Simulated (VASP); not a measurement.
# YRh2 (Fd-3m) in VASP: single point with r2SCAN

Aim: the single point of YRh2 with r2SCAN.

Everything below comes from runs of VASP 6.6.1. Logs are shortened: lines on timing, memory, paths and dates and some standing lists are left out, and cuts for length are marked.

### 1 The cell of the first run

It takes space group Fd-3m (No. 227, cubic). The conventional cell has a = 7.647 Å, b = 7.647 Å, c = 7.647 Å, α = 90.00°, β = 90.00°, γ = 90.00°. Within 4.2 Å of Y (site symmetry -43m) lie 12 Rh at 3.17 Å and 4 Y at 3.31 Å. Within 3.6 Å of Rh (site symmetry -3m) lie 6 Rh at 2.70 Å and 6 Y at 3.17 Å.

### 2 Single point, r2SCAN

POSCAR reads:

```
YRh2
1.0
    0.0000000000      3.8236963600      3.8236963600
    3.8236963600      0.0000000000      3.8236963600
    3.8236963600      3.8236963600      0.0000000000
Y Rh
2 4
Direct
    0.0000000000      0.0000000000      0.0000000000
    0.2500000000      0.2500000000      0.2500000000
    0.6250000000      0.6250000000      0.6250000000
    0.1250000000      0.6250000000      0.6250000000
    0.6250000000      0.6250000000      0.1250000000
    0.6250000000      0.1250000000      0.6250000000
```

INCAR.step1 reads:

```
PREC = Accurate
ENCUT = 520
ISMEAR = -1
SIGMA = 0.1
LREAL = False
LASPH = True
NELM = 100
NBANDS = 50
GGA = PE
ALGO = Normal
EDIFF = 1E-4
LWAVE = True
LCHARG = False
```

INCAR.step2 reads:

```
PREC = Accurate
ENCUT = 520
EDIFF = 1E-7
ISMEAR = -1
SIGMA = 0.1
LREAL = False
LASPH = True
NELM = 100
ALGO = Normal
ISIF = 2
LWAVE = False
LCHARG = False
METAGGA = R2SCAN
LMIXTAU = True
NBANDS = 50
ISTART = 1
```

KPOINTS reads:

```
Automatic mesh
0
Gamma
  8 8 8
```

Potentials or basis: VASP PAW PBE potentials, release 64 (Y_sv, Rh_pv).

The run is started by

```sh
cat potpaw_PBE.64/Y_sv/POTCAR potpaw_PBE.64/Rh_pv/POTCAR > POTCAR
cp INCAR.step1 INCAR
mpirun -np 1 vasp_std > vasp.out
cp INCAR.step2 INCAR
mpirun -np 1 vasp_std > vasp.out
```

OUTCAR:

```text
PREC = Accurate
   ENCUT = 520
   EDIFF = 1E-7
   ISMEAR = -1
   LREAL = False
   LASPH = True
   NELM = 100
   ISIF = 2
   METAGGA = R2SCAN
   ISTART = 1

 ion  position               nearest neighbor table
   1  0.000  0.000  0.000-   3 3.17   5 3.17   6 3.17   3 3.17   4 3.17   5 3.17   3 3.17   4 3.17
                             6 3.17   4 3.17   5 3.17   6 3.17   2 3.31   2 3.31   2 3.31   2 3.31
   2  0.250  0.250  0.250-   4 3.17   5 3.17   6 3.17   3 3.17   4 3.17   6 3.17   3 3.17   4 3.17
                             5 3.17   3 3.17   5 3.17   6 3.17   1 3.31   1 3.31   1 3.31   1 3.31
   3  0.625  0.625  0.625-   4 2.70   5 2.70   6 2.70   5 2.70   6 2.70   4 2.70   1 3.17   2 3.17
                             1 3.17   2 3.17   1 3.17   2 3.17
   4  0.125  0.625  0.625-   3 2.70   5 2.70   6 2.70   3 2.70   5 2.70   6 2.70   2 3.17   1 3.17
                             1 3.17   2 3.17   2 3.17   1 3.17
   5  0.625  0.625  0.125-   3 2.70   3 2.70   4 2.70   6 2.70   6 2.70   4 2.70   1 3.17   2 3.17
                             1 3.17   2 3.17   1 3.17   2 3.17
   6  0.625  0.125  0.625-   3 2.70   5 2.70   3 2.70   4 2.70   5 2.70   4 2.70   2 3.17   1 3.17
                             2 3.17   2 3.17   1 3.17   1 3.17

  LATTYP: Found a face centered cubic cell.
 ALAT       =     7.6473927200

  Lattice vectors:

 A1 = (   0.0000000000,   3.8236963600,   3.8236963600)
 A2 = (   3.8236963600,   0.0000000000,   3.8236963600)
 A3 = (   3.8236963600,   3.8236963600,   0.0000000000)

Analysis of symmetry for initial positions (statically):
=====================================================================
 Subroutine PRICEL returns:
 Original cell was already a primitive cell.

 Routine SETGRP: Setting up the symmetry group for a
 face centered cubic supercell.

 Subroutine GETGRP returns: Found 48 space group operations
 (whereof 24 operations were pure point group operations)
 out of a pool of 48 trial point group operations.

The static configuration has the point symmetry T_d .
 The point group associated with its full space group is O_h .

Analysis of symmetry for dynamics (positions and initial velocities):
=====================================================================
 Subroutine PRICEL returns:
 Original cell was already a primitive cell.

 Routine SETGRP: Setting up the symmetry group for a
 face centered cubic supercell.

 Subroutine GETGRP returns: Found 48 space group operations
 (whereof 24 operations were pure point group operations)
 out of a pool of 48 trial point group operations.

The dynamic configuration has the point symmetry T_d .
 The point group associated with its full space group is O_h .

 Subroutine INISYM returns: Found 48 space group operations
 (whereof 24 operations are pure point group operations),
 and found     1 'primitive' translations

----------------------------------------------------------------------------------------

                                     Primitive cell

  volume of cell :     111.8099

  direct lattice vectors                    reciprocal lattice vectors
     0.000000000  3.823696360  3.823696360    -0.130763521  0.130763521  0.130763521
     3.823696360  0.000000000  3.823696360     0.130763521 -0.130763521  0.130763521
     3.823696360  3.823696360  0.000000000     0.130763521  0.130763521 -0.130763521

  length of vectors
     5.407523251  5.407523251  5.407523251     0.226489062  0.226489062  0.226489062

  position of ions in fractional coordinates (direct lattice)
     0.000000000  0.000000000  0.000000000
     0.250000000  0.250000000  0.250000000
     0.625000000  0.625000000  0.625000000
     0.125000000  0.625000000  0.625000000
     0.625000000  0.625000000  0.125000000
     0.625000000  0.125000000  0.625000000

  ion indices of the primitive-cell ions
   primitive index   ion index
                 1           1
                 2           2
                 3           3
                 4           4
                 5           5
                 6           6

----------------------------------------------------------------------------------------

 KPOINTS: Automatic mesh

Automatic generation of k-mesh.
 Grid dimensions read from file:
 generate k-points for:    8    8    8

 Generating k-lattice:

  Cartesian coordinates                     Fractional coordinates (reciprocal lattice)
    -0.016345440  0.016345440  0.016345440     0.125000000  0.000000000  0.000000000
     0.016345440 -0.016345440  0.016345440     0.000000000  0.125000000  0.000000000
     0.016345440  0.016345440 -0.016345440     0.000000000  0.000000000  0.125000000

  Length of vectors
     0.028311133  0.028311133  0.028311133

  Shift w.r.t. Gamma in fractional coordinates (k-lattice)
     0.000000000  0.000000000  0.000000000

 Subroutine IBZKPT returns following result:
 ===========================================

 Found     29 irreducible k-points:

 Following reciprocal coordinates:
            Coordinates               Weight
  0.000000  0.000000  0.000000      1.000000
  0.125000  0.000000  0.000000      8.000000
  0.250000  0.000000  0.000000      8.000000
  0.375000  0.000000  0.000000      8.000000
  0.500000  0.000000  0.000000      4.000000
  0.125000  0.125000  0.000000      6.000000
[... 16 lines left out ...]
  0.500000  0.250000  0.125000     48.000000
 -0.375000  0.250000  0.125000     24.000000
 [... further k-points ...]
   k-points           NKPTS =     29   k-points in BZ     NKDIM =     29   number of bands    NBANDS=     50
   number of dos      NEDOS =    301   number of ions     NIONS =      6
   total plane-waves  NPLWV =  64000
   dimension x,y,z NGX =    40 NGY =   40 NGZ =   40
   dimension x,y,z NGXF=    80 NGYF=   80 NGZF=   80
   ions per type =               2   4
   NGX,Y,Z   is equivalent  to a cutoff of  12.30, 12.30, 12.30 a.u.
   NGXF,Y,Z  is equivalent  to a cutoff of  24.59, 24.59, 24.59 a.u.
 SYSTEM =  unknown system
   PREC   = accura    normal or accurate (medium, high low for compatibility)
   ISTART =      1    job   : 0-new  1-cont  2-samecut
   ICHARG =      0    charge: 1-file 2-atom 10-const
   ISPIN  =      1    spin polarized calculation?
   LNONCOLLINEAR =      F non collinear calculations
   LSORBIT =      F    spin-orbit coupling
   LASPH  =      T    aspherical Exc in radial PAW
   ENCUT  =  520.0 eV  38.22 Ry    6.18 a.u.  10.05 10.05 10.05*2*pi/ulx,y,z
   NELM   =    100;   NELMIN=  2; NELMDL=  0     # of ELM steps
   EDIFF  = 0.1E-06   stopping-criterion for ELM
   LREAL  =      F    real-space projection
   EDIFFG = 0.1E-05   stopping-criterion for IOM
   NSW    =      0    number of steps for IOM
   IBRION =     -1    ionic relax: 0-MD 1-quasi-New 2-CG
   NFREE  =      0    steps in history (QN), initial steepest desc. (CG)
   ISIF   =      2    stress and relaxation
   ISYM   =      2    0-nonsym 1-usesym 2-fastsym
   POTIM  = 0.5000    time-step for ionic-motion
   TEBEG  =    0.0;   TEEND  =   0.0 temperature during run
   PSTRESS=    0.0 pullay stress
   NELECT =      82.0000    total number of electrons
   NUPDOWN=      -1.0000    fix difference up-down
   EMIN   =  10.00;   EMAX   =-10.00  energy-range for DOS
   EFERMI =   0.00;   METHOD = LEGACY
   ISMEAR =    -1;   SIGMA  =   0.10  broadening in eV -4-tet -1-fermi 0-gaus
   EFERMI_NEDOS =   21; number of points for ismear=-14 and -15
   IALGO  =     38    algorithm
   IMIX   =      4    mixing-type and parameters
     AMIX     =   0.40;   BMIX     =  1.00
     AMIX_MAG =   1.60;   BMIX_MAG =  1.00
  volume/ion in A,a.u.               =      18.63       125.76
  Fermi-wavevector in a.u.,A,eV,Ry     =   1.476339  2.789876 29.654938  2.179576
  Thomas-Fermi vector in A             =   2.590878
   LORBIT       =      0    0 simple, 1 ext, 2 COOP (PROOUT), +10 PAW based schemes
   METAGGA = R2SCAN    functional components
   LHFCALC =     F    Hartree Fock is set to
   AEXX    =    0.0000 exact exchange contribution
   IVDW    =     0    specifies the selected vdW correction
   LEPSILON=     F    determine dielectric tensor
   LRPA    =     F    only Hartree local field effects (RPA)
 non-spin polarized calculation
  energy-cutoff  :      520.00
  volume of cell :      111.81
 maximum number of plane-waves:      3032
   NGX = 21   NGY = 21   NGZ = 21

 number of electron      82.0000018 magnetization

 Free energy of the ion-electron system (eV)
  ---------------------------------------------------
  ext. energy  EPLUGINS =         0.00000000
  ---------------------------------------------------
  free energy    TOTEN  =      -141.74361761 eV

  energy without entropy =     -141.61675413  energy(sigma->0) =     -141.68018587

 E-fermi :   7.4734     XC(G=0): -12.9341

 val. band max:        7.4367657732   @ k =   0.2500   0.2500   0.0000
 cond. band min:       7.5308149122   @ k =  -0.3750   0.3750   0.1250
 fundamental gap:      0.0940491390
 Fermi energy:         7.4734222022

 k-point     1 :       0.0000    0.0000    0.0000
  band No.  band energies     occupation
      1     -40.4680      2.00000
      2     -40.1167      2.00000
      3     -40.1167      2.00000
      4     -40.1167      2.00000
      5     -39.9935      2.00000
      6     -39.9935      2.00000
[... 42 lines left out ...]
     49      10.0170      0.00000
     50      10.0170      0.00000

 k-point     2 :       0.1250    0.0000    0.0000
  band No.  band energies     occupation
      1     -40.4531      2.00000
      2     -40.1140      2.00000
      3     -40.1100      2.00000
      4     -40.1100      2.00000
      5     -39.9900      2.00000
      6     -39.9900      2.00000
[... 42 lines left out ...]
     49       9.9341      0.00000
     50      10.7782      0.00000

 k-point     3 :       0.2500    0.0000    0.0000
  band No.  band energies     occupation
      1     -40.4144      2.00000
      2     -40.1043      2.00000
      3     -40.0940      2.00000
      4     -40.0940      2.00000
      5     -39.9771      2.00000
      6     -39.9771      2.00000
[... 1102 lines left out ...]
     49      10.1749      0.00000
     50      11.5710      0.00000

 k-point    24 :      -0.3750    0.2500    0.1250
  band No.  band energies     occupation
      1     -40.3108      2.00000
      2     -40.1298      2.00000
      3     -40.0440      2.00000
      4     -40.0365      2.00000
      5     -39.9751      2.00000
      6     -39.9264      2.00000
[... 42 lines left out ...]
     49      10.6075      0.00000
     50      10.9568      0.00000

 [... further k-points ...]

------------------------ aborting loop because EDIFF is reached ----------------------------------------

  FORCE on cell =-STRESS in cart. coord.  units (eV):
  Direction    XX          YY          ZZ          XY          YZ          ZX
  --------------------------------------------------------------------------------------
  -------------------------------------------------------------------------------------
  Total       -5.6135466     -5.6135466     -5.6135466      0.0000000     -0.0000000     -0.0000000
  in kB      -80.4391968    -80.4391968    -80.4391968      0.0000000     -0.0000000     -0.0000000
  external PRESSURE =     -80.4391968 kB  Pullay stress =       0.0000000 kB

 VOLUME and BASIS-vectors are now :
 -----------------------------------------------------------------------------
  energy-cutoff  :      520.00
  volume of cell :      111.81
      direct lattice vectors                 reciprocal lattice vectors
     0.000000000  3.823696360  3.823696360    -0.130763521  0.130763521  0.130763521
     3.823696360  0.000000000  3.823696360     0.130763521 -0.130763521  0.130763521
     3.823696360  3.823696360  0.000000000     0.130763521  0.130763521 -0.130763521

 POSITION                                       TOTAL-FORCE (eV/Angst)
 -----------------------------------------------------------------------------------
      0.00000      0.00000      0.00000         0.000000      0.000000      0.000000
      1.91185      1.91185      1.91185        -0.000000     -0.000000     -0.000000
      4.77962      4.77962      4.77962        -0.000000      0.000000      0.000000
      4.77962      2.86777      2.86777        -0.000000      0.000000      0.000000
      2.86777      2.86777      4.77962        -0.000000      0.000000      0.000000
      2.86777      4.77962      2.86777        -0.000000      0.000000      0.000000
 -----------------------------------------------------------------------------------
    total drift:                                0.000000      0.000000      0.000000

  FREE ENERGIE OF THE ION-ELECTRON SYSTEM (eV)
  ---------------------------------------------------
  free  energy   TOTEN  =      -141.7436176133 eV

  energy  without entropy=     -141.6167541300  energy(sigma->0) =     -141.68018587
```

Run time: 20 min. Hardware: 1 thread of Intel Xeon 8259CL, shared host; peak memory 0.36 GiB.

Results:

```
Free energy            : -141.7436 eV
Pressure               : -8.0 GPa
Band gap on the k mesh : zero (bands 41 and 42 overlap by 1.05 eV)
```

Caveat: the cell stands under tension; the PAW data sets were made with another functional, which shifts forces and pressure a little.
